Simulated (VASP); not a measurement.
**As2O3: electric field gradients with PBE**

As2O3:

```
As O
1.0
     0.00000    5.53855    5.53855
     5.53855    0.00000    5.53855
     5.53855    5.53855    0.00000
As O
8 12
Direct
  0.39654 0.39654 0.39654
  0.43962 0.85346 0.85346
  0.39654 0.39654 0.81038
  0.85346 0.43962 0.85346
  0.81038 0.39654 0.39654
  0.85346 0.85346 0.85346
  0.39654 0.81038 0.39654
  0.85346 0.85346 0.43962
  0.92395 0.57605 0.57605
  0.32605 0.67395 0.32605
  0.57605 0.92395 0.92395
  0.67395 0.32605 0.67395
  0.57605 0.92395 0.57605
  0.32605 0.32605 0.67395
  0.92395 0.57605 0.92395
  0.67395 0.67395 0.32605
  0.32605 0.67395 0.67395
  0.57605 0.57605 0.92395
  0.67395 0.32605 0.32605
  0.92395 0.92395 0.57605
```

```json
{
 "Program": "VASP 6.6.1",
 "Task": "electric field gradients",
 "Functional": "PBE",
 "Potentials or basis": "VASP PAW PBE potentials, release 64 (As, O)",
 "Cutoff": "520 eV",
 "k mesh": "3 × 3 × 3",
 "Occupations": "fermi-dirac, width 0.02 eV",
 "Spin": "no spin polarisation",
 "Dipole correction": "no",
 "Further INCAR settings": "LREAL = Auto; ALGO = Fast; EDIFF = 1e-08; NBANDS = 72"
}
```

```json
{
  "Pressure": "6.2 GPa",
  "Largest force": "0.888 eV/Å",
  "Band gap on the k mesh": "4.17 eV, indirect (least direct gap 4.25 eV)"
}
```

Forces on the atoms (eV/Å):
```
As  -0.513 -0.513 -0.513
As   0.513 -0.513 -0.513
As   0.513  0.513 -0.513
As  -0.513  0.513 -0.513
As  -0.513  0.513  0.513
As   0.513  0.513  0.513
As   0.513 -0.513  0.513
As  -0.513 -0.513  0.513
O   -0.760  0.000  0.000
O    0.000 -0.760  0.000
O    0.760  0.000  0.000
O    0.000  0.760  0.000
O    0.000 -0.760  0.000
O    0.000  0.000 -0.760
O    0.000  0.760  0.000
O    0.000  0.000  0.760
O    0.760  0.000  0.000
O    0.000  0.000 -0.760
O   -0.760  0.000  0.000
O    0.000  0.000  0.760
```

Levels at points of the mesh, in eV from the valence-band top:
| k point | band 52 | band 53 | band 54 | band 55 | band 56 | band 57 | band 58 | band 59 | band 60 | band 61 |
| --- | --- | --- | --- | --- | --- | --- | --- | --- | --- | --- |
| (0.00, 0.00, 0.00) | -0.21 | -0.21 | -0.09 | -0.09 | -0.09 | 4.17 | 4.17 | 4.47 | 4.47 | 4.47 |

Electric field gradients, principal values (V/Å²):
| atom | Vxx | Vyy | Vzz |
| --- | --- | --- | --- |
| 1 As | 130.284 | 130.284 | -260.569 |
| 2 As | 130.284 | 130.285 | -260.569 |
| 3 As | 130.284 | 130.285 | -260.569 |
| 4 As | 130.284 | 130.285 | -260.569 |
| 5 As | 130.284 | 130.285 | -260.569 |
| 6 As | 130.284 | 130.284 | -260.569 |
| 7 As | 130.284 | 130.285 | -260.569 |
| 8 As | 130.284 | 130.285 | -260.569 |
| 9 O | -17.638 | -100.826 | 118.464 |
| 10 O | -17.637 | -100.825 | 118.463 |
| 11 O | -17.637 | -100.825 | 118.463 |
| 12 O | -17.638 | -100.826 | 118.464 |
| 13 O | -17.638 | -100.826 | 118.464 |
| 14 O | -17.637 | -100.825 | 118.463 |
| 15 O | -17.637 | -100.825 | 118.463 |
| 16 O | -17.638 | -100.826 | 118.464 |
| 17 O | -17.638 | -100.826 | 118.464 |
| 18 O | -17.638 | -100.826 | 118.464 |
| 19 O | -17.637 | -100.825 | 118.463 |
| 20 O | -17.637 | -100.825 | 118.463 |

It took 2.5 min on 1 thread of Intel(R) Xeon(R) 6975P-C (Granite Rapids), on a shared host, peak memory 0.47 GiB.

Caveat: an odd mesh through Γ misses points on the zone boundary, where band edges often lie. A hybrid or GW would open this gap; PBE tends to underestimate it.
